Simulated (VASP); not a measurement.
## BaAs2Ru2: the relaxed cell at several levels

Which functional gives the lattice of BaAs2Ru2 as experiment finds it, and is a dearer one worth its cost? The levels: LDA, PBEsol, r2SCAN, r2SCAN + rVV10 and AM05. The start is a computed cell from the Materials Project.

Method: LDA; plane waves and PAW (Ba_sv, As, Ru_pv), in the first sound run; inputs show where later runs differ, in VASP 6.6.1.

**Measured values to reproduce.**

“Magnetic, Thermal, and Transport Properties of Layered Arsenides BaRu2As2 and SrRu2As2” (2009, arxiv:0901.4582) reports for BaRu2As2, ThCr2Si2-type tetragonal, by powder XRD, Rietveld refinement (polycrystalline, solid state reaction, 300 K): lattice constant a 4.15248 ± 8e-05 Å; lattice constant c 12.2504 ± 0.0003 Å.

Report form: the programs' logs are mostly left out.

## 1. Starting point

Before any relaxation, the start is as follows. It takes space group I4/mmm (No. 139, tetragonal). Conventional cell: a = 4.171 Å, b = 4.171 Å, c = 12.425 Å, α = 90.00°, β = 90.00°, γ = 90.00°. Nearest to Ba lie 8 As at 3.50 Å and 8 Ru at 3.74 Å. As has 4 Ru at 2.42 Å and 4 Ba at 3.50 Å nearest. Nearest to Ru lie 4 As at 2.42 Å and 4 Ru at 2.95 Å and 4 Ba at 3.74 Å. Farther neighbours are not listed.

Coordinates:

```xyz
5
Lattice="-2.0856 2.0856 6.2125 2.0856 -2.0856 6.2125 2.0856 2.0856 -6.2125" Properties=species:S:1:pos:R:3 pbc="T T T"
Ba    0.0000    0.0000    0.0000
As    0.0000    0.0000    8.0932
As    0.0000    0.0000    4.3317
Ru    0.0000    2.0856    3.1062
Ru    2.0856    0.0000    3.1062
```

## 2. Relaxation with LDA

Properties are meant for the cell that this level of theory prefers, so cell and atoms are relaxed first (ISIF = 3) until forces and stress are small; EDIFFG sets the threshold. LDA, the lowest rung, knows the local density alone.

The input, INCAR:

```
SYSTEM = BaAs2Ru2
PREC = Accurate
ENCUT = 520
EDIFF = 1E-06
NELM = 100
ISMEAR = -1
SIGMA = 0.05
LREAL = .FALSE.
ALGO = Normal
GGA = CA
NBANDS = 30
LASPH = .TRUE.
LORBIT = 11
LWAVE = .FALSE.
LCHARG = .FALSE.
KPAR = 4
IBRION = 2
NSW = 60
ISIF = 3
EDIFFG = -0.01
```

The input, POSCAR:

```
BaAs2Ru2
1.0
   -2.0856048413      2.0856048413      6.2124597899
    2.0856048413     -2.0856048413      6.2124597899
    2.0856048413      2.0856048413     -6.2124597899
Ba As Ru
1 2 2
Direct
    0.0000000000      0.0000000000      0.0000000000
    0.6513672600      0.6513672600      0.0000000000
    0.3486327400      0.3486327400      0.0000000000
    0.7500000000      0.2500000000      0.5000000000
    0.2500000000      0.7500000000      0.5000000000
```

The input, KPOINTS:

```
Automatic mesh
0
Gamma
7 7 7
0 0 0
```

PAW data sets: Ba_sv, As and Ru_pv (PBE family, release 64).

Launch:

```bash
> mpirun -np 4 vasp_std
```

Wall time 7.3 min (4 MPI ranks of Intel Xeon Platinum 8559C (Emerald Rapids), shared host); peak memory 1.7 GiB; 29 min of CPU time.

Harder data sets than Ba_sv exist (the GW ones), and pressures, volumes and forces can shift noticeably with them. The PAW data sets were made with PBE, though LDA sets exist; this is a small mismatch. The run keeps the 16 symmetry operations of its start, so it cannot find a distortion of lower symmetry.

Step by step:

```
step  energy less that of the first step (eV)  largest force (eV/Å)  pressure (GPa)  volume (Å³)
   1                                   0.0000                0.1284           -4.69       108.09
   2                                   0.0911                1.3619            8.62        98.49
   3                                  -0.0600                0.3954           -0.19       104.23
   4                                  -0.0600                0.4062           -0.09       104.15
   5                                  -0.0738                0.2382           -0.06       103.41
   6                                  -0.0804                0.1559            0.22       101.68
   7                                  -0.0822                0.0262            0.11       102.24
   8                                  -0.0830                0.0427           -0.25       102.45
   9                                  -0.0830                0.0441           -0.29       102.47
  10                                  -0.0833                0.0029           -0.06       102.29
  11                                  -0.0834                0.0120           -0.01       102.26
  12                                  -0.0834                0.0110           -0.01       102.26
  13                                  -0.0834                0.0070           -0.03       102.28
```

```
conventional cell, symmetrised  before   after  change
                         a (Å)   4.171   4.126  -1.1 %
                         b (Å)   4.171   4.126  -1.1 %
                         c (Å)  12.425  12.015  -3.3 %
              volume (Å³/atom)   21.62   20.46  -5.4 %
```

The atoms that moved most (Å, as changes of fractional coordinates times the final cell):

```
atom     dx     dy      dz  length
 As2  0.000  0.000  -0.038   0.038
 As3  0.000  0.000   0.038   0.038
```

Final coordinates:

```cif
data_structure
_symmetry_space_group_name_H-M 'P 1'
_symmetry_Int_Tables_number 1
_cell_length_a 6.6785
_cell_length_b 6.6785
_cell_length_c 6.6785
_cell_angle_alpha 144.013
_cell_angle_beta 144.013
_cell_angle_gamma 51.808
_cell_volume 102.28
loop_
_atom_site_label
_atom_site_type_symbol
_atom_site_fract_x
_atom_site_fract_y
_atom_site_fract_z
_atom_site_occupancy
Ba1 Ba 0.00000 0.00000 0.00000 1
As2 As 0.64823 0.64823 0.00000 1
As3 As 0.35177 0.35177 0.00000 1
Ru4 Ru 0.75000 0.25000 0.50000 1
Ru5 Ru 0.25000 0.75000 0.50000 1
```

Numbers from this step:

```
electrons                       : 48
bands                           : 30
irreducible k-points            : 40
symmetry operations             : 16
free energy (TOTEN)             : -38.00 eV
energy at zero smearing         : -37.99 eV
Fermi energy                    : 6.684 eV
pressure                        : -0.02968 GPa
metallic                        : yes
SCF cycles over all ionic steps : 97
```

It ends with a largest force of 0.007 eV/Å and a pressure of -0.03 GPa. The conventional cell has a = 4.126 and c = 12.015 Å.

## 3. Relaxation with PBEsol

This step: PBEsol; plane waves and PAW (Ba_sv, As, Ru_pv) (VASP 6.6.1).

PBEsol restores the gradient expansion of exchange and is tuned for the cells of solids.

INCAR: that of step 2 with these lines changed.

```diff
@@ -9,3 +9,3 @@
 ALGO = Normal
-GGA = CA
+GGA = PS
 NBANDS = 30
```

POSCAR is that of step 2.

KPOINTS is that of step 2.

Launch:

```bash
> mpirun -np 4 vasp_std
```

It took 7.3 min on 4 MPI ranks; peak memory 2.1 GiB.

The PAW data sets were made with PBE, which is usual practice but a small mismatch for other functionals.

Step by step:

```
step  energy less that of the first step (eV)  largest force (eV/Å)  pressure (GPa)  volume (Å³)
   1                                   0.0000                0.0449           -2.44       108.09
   2                                   0.0113                0.6745            3.55       103.02
   3                                  -0.0179                0.3104            0.04       105.82
   4                                  -0.0260                0.1738            0.01       105.26
   5                                  -0.0301                0.0894            0.06       104.17
   6                                  -0.0305                0.0272            0.04       104.42
   7                                  -0.0310                0.0219           -0.08       104.48
   8                                  -0.0311                0.0191           -0.14       104.51
   9                                  -0.0310                0.0133           -0.26       104.56
  10                                  -0.0311                0.0181           -0.13       104.52
  11                                  -0.0310                0.0435            0.23       104.22
  12                                  -0.0312                0.0064            0.00       104.40
```

```
conventional cell, symmetrised  before   after  change
                         a (Å)   4.171   4.149  -0.5 %
                         b (Å)   4.171   4.149  -0.5 %
                         c (Å)  12.425  12.129  -2.4 %
              volume (Å³/atom)   21.62   20.88  -3.4 %
```

The atoms that moved most (Å, as changes of fractional coordinates times the final cell):

```
atom     dx     dy      dz  length
 As3  0.000  0.000   0.032   0.032
 As2  0.000  0.000  -0.032   0.032
```

Final coordinates:

```cif
data_structure
_symmetry_space_group_name_H-M 'P 1'
_symmetry_Int_Tables_number 1
_cell_length_a 6.7368
_cell_length_b 6.7368
_cell_length_c 6.7368
_cell_angle_alpha 144.129
_cell_angle_beta 144.129
_cell_angle_gamma 51.634
_cell_volume 104.40
loop_
_atom_site_label
_atom_site_type_symbol
_atom_site_fract_x
_atom_site_fract_y
_atom_site_fract_z
_atom_site_occupancy
Ba1 Ba 0.00000 0.00000 0.00000 1
As2 As 0.64875 0.64875 0.00000 1
As3 As 0.35125 0.35125 0.00000 1
Ru4 Ru 0.75000 0.25000 0.50000 1
Ru5 Ru 0.25000 0.75000 0.50000 1
```

This step gave:

| Quantity | Value |
| --- | --- |
| free energy (TOTEN) | -36.09 eV |
| energy at zero smearing | -36.08 eV |
| Fermi energy | 6.613 eV |
| pressure | 0.001712 GPa |
| SCF cycles over all ionic steps | 91 |

It ends at 20.88 Å³/atom, -3.4 % from the start, with 0.00 GPa left. The conventional cell has a = 4.149 and c = 12.129 Å.

## 4. Relaxation with r2SCAN

This step: r2SCAN; plane waves and PAW (Ba_sv, As, Ru_pv) (VASP 6.6.1).

r2SCAN adds the kinetic-energy density, costs more than a GGA and is run with LASPH.

INCAR: that of step 3 with these lines changed.

```diff
@@ -9,5 +9,5 @@
 ALGO = Normal
-GGA = PS
+METAGGA = R2SCAN
+LASPH = .TRUE.
 NBANDS = 30
-LASPH = .TRUE.
 LORBIT = 11
```

POSCAR is that of step 3.

KPOINTS is that of step 3.

Launch:

```bash
> mpirun -np 4 vasp_std
```

Run time: 11 min. Hardware: 4 MPI ranks; peak memory 2.1 GiB; 45 min of CPU time.

Relaxation path:

```
step  energy less that of the first step (eV)  largest force (eV/Å)  pressure (GPa)  volume (Å³)
   1                                   0.0000                0.0154           -0.01       108.09
   2                                  -0.0001                0.0010            0.08       108.07
   3                                  -0.0001                0.0076            0.11       108.06
   4                                  -0.0001                0.0046            0.07       108.13
   5                                  -0.0002                0.0010           -0.02       108.24
```

```
conventional cell, symmetrised  before   after  change
                         a (Å)   4.171   4.168  -0.1 %
                         b (Å)   4.171   4.168  -0.1 %
                         c (Å)  12.425  12.461  +0.3 %
              volume (Å³/atom)   21.62   21.65  +0.1 %
```

Final coordinates:

```xyz
5
Lattice="-2.0841 2.0841 6.2303 2.0841 -2.0841 6.2303 2.0841 2.0841 -6.2303" Properties=species:S:1:pos:R:3 pbc="T T T"
Ba    0.0000    0.0000    0.0000
As    0.0000    0.0000    8.1182
As    0.0000    0.0000    4.3424
Ru    0.0000    2.0841    3.1152
Ru    2.0841    0.0000    3.1152
```

It ends at 21.65 Å³/atom, +0.1 % from the start, with -0.02 GPa left. The conventional cell has a = 4.168 and c = 12.461 Å.

## 5. Relaxation with r2SCAN + rVV10

This step: r2SCAN with rVV10; plane waves and PAW (Ba_sv, As, Ru_pv) (VASP 6.6.1).

LUSE_VDW switches on a nonlocal correlation term for dispersion.

INCAR: that of step 4 with these lines changed.

```diff
@@ -10,2 +10,6 @@
 METAGGA = R2SCAN
+LUSE_VDW = .TRUE.
+IVDW_NL = 2
+BPARAM = 11.95
+CPARAM = 0.0093
 LASPH = .TRUE.
```

POSCAR is that of step 4.

KPOINTS is that of step 4.

Launch:

```bash
> mpirun -np 4 vasp_std
```

Elapsed: 31 min, on 4 MPI ranks.

The run was stopped at its time limit, by a STOPCAR file.

By then 4 ionic steps had been finished.

More ranks or a longer limit would be the way on, or going on from the last geometry.

## 6. Relaxation with AM05

This step: AM05; plane waves and PAW (Ba_sv, As, Ru_pv) (VASP 6.6.1).

AM05 is built from the electron gas and the surface model, and does well on lattice constants.

INCAR: that of step 5 with these lines changed.

```diff
@@ -9,9 +9,5 @@
 ALGO = Normal
-METAGGA = R2SCAN
-LUSE_VDW = .TRUE.
-IVDW_NL = 2
-BPARAM = 11.95
-CPARAM = 0.0093
+GGA = AM
+NBANDS = 30
 LASPH = .TRUE.
-NBANDS = 30
 LORBIT = 11
```

POSCAR is that of step 5.

KPOINTS is that of step 5.

Launch:

```bash
> mpirun -np 4 vasp_std
```

The job ended after 7.6 min (4 MPI ranks; peak memory 2.1 GiB).

It ends at 20.89 Å³/atom, -3.4 % from the start, with -0.04 GPa left. The conventional cell has a = 4.145 and c = 12.160 Å.

## 7. The cells as a table

This step: relaxed cells at several levels; plane waves and PAW (VASP 6.6.1).

No new run; the numbers come from the runs before.

Lengths are those of the conventional cell; cost is the wall time of each run, as given at its step, times its ranks, without the set-up around it. Results by level, by row:

```
 level  volume (Å³/atom)  change from the start (%)  a (Å)  c (Å)  cost (core minutes)
   LDA             20.46                       -5.4  4.126  12.02                 29.1
PBEsol             20.88                       -3.4  4.149  12.13                 29.1
r2SCAN             21.65                        0.1  4.168  12.46                 45.5
  AM05             20.89                       -3.4  4.145  12.16                 30.3
```

## 8. Results

| Quantity | Value |
| --- | --- |
| volume, LDA | 20.46 Å³/atom |
| volume, PBEsol | 20.88 Å³/atom |
| volume, r2SCAN | 21.65 Å³/atom |
| volume, AM05 | 20.89 Å³/atom |

For BaAs2Ru2 the levels give volumes between 20.46 Å³/atom (LDA) and 21.65 Å³/atom (r2SCAN), a spread of 5.8 %, while the cost of the finished runs spans a factor of 1.6. Within 1 % of experiment on every length: PBEsol and AM05. The nearest, AM05, is among the cheap ones. Thermal and zero-point expansion, often some tenths of a per cent in length, bear on this order: with the measured lengths lowered by an assumed 0.4 % the nearest is still AM05. The costs hold the number of ionic steps as well as the price of the functional. Within 0.02 Å all end in space group I4/mmm; the runs can't lower the symmetry of the start. Not obtained: r2SCAN + rVV10, because the run hit its time limit. Each is a single relaxation on the plane waves of the start cell, so larger changes of volume carry a basis-set error that was not tested here.

Calculation against experiment:

| quantity | measured | LDA | PBEsol | r2SCAN | AM05 |
| --- | --- | --- | --- | --- | --- |
| lattice constant a (Å) | 4.15248 | 4.126 (-0.6 %) | 4.149 (-0.1 %) | 4.168 (+0.4 %) | 4.145 (-0.2 %) |
| lattice constant c (Å) | 12.2504 | 12.015 (-1.9 %) | 12.129 (-1.0 %) | 12.461 (+1.7 %) | 12.160 (-0.7 %) |

Measured values from arxiv:0901.4582 (2009).

**Verdict.** For the lattice constant a, of the levels listed nearest comes PBEsol (-0.1 %, good agreement) and farthest LDA (-0.6 %, good agreement). For the lattice constant c, of the levels listed nearest comes AM05 (-0.7 %, good agreement) and farthest LDA (-1.9 %, fair agreement). The grades are ours: good and fair within 0.7 and 1.5 % for the lattice constant a and 0.8 and 2 % for the lattice constant c. Zero-point motion and thermal expansion (measured at up to 300 K) are not in the computed lattice constants.

[Lines on the potential files, build, host, timing and source positions are cut from VASP's logs without a mark.]

[Logs are printed without paths, hosts, clocks, repeated set-up lines and the standing remarks that a program may print on its own settings, such as how far it seeks lower states.]

[Hosts, paths, dates, database ids (printed as entryN), source tags and the programs' standing remarks are cut or masked in the printed files.]

[A measured line is paired with the nearest computed mode of its activity, which favours agreement.]

[In band tables of VASP the shares of atoms and orbitals are scaled to a sum of 1 inside the atoms' spheres.]
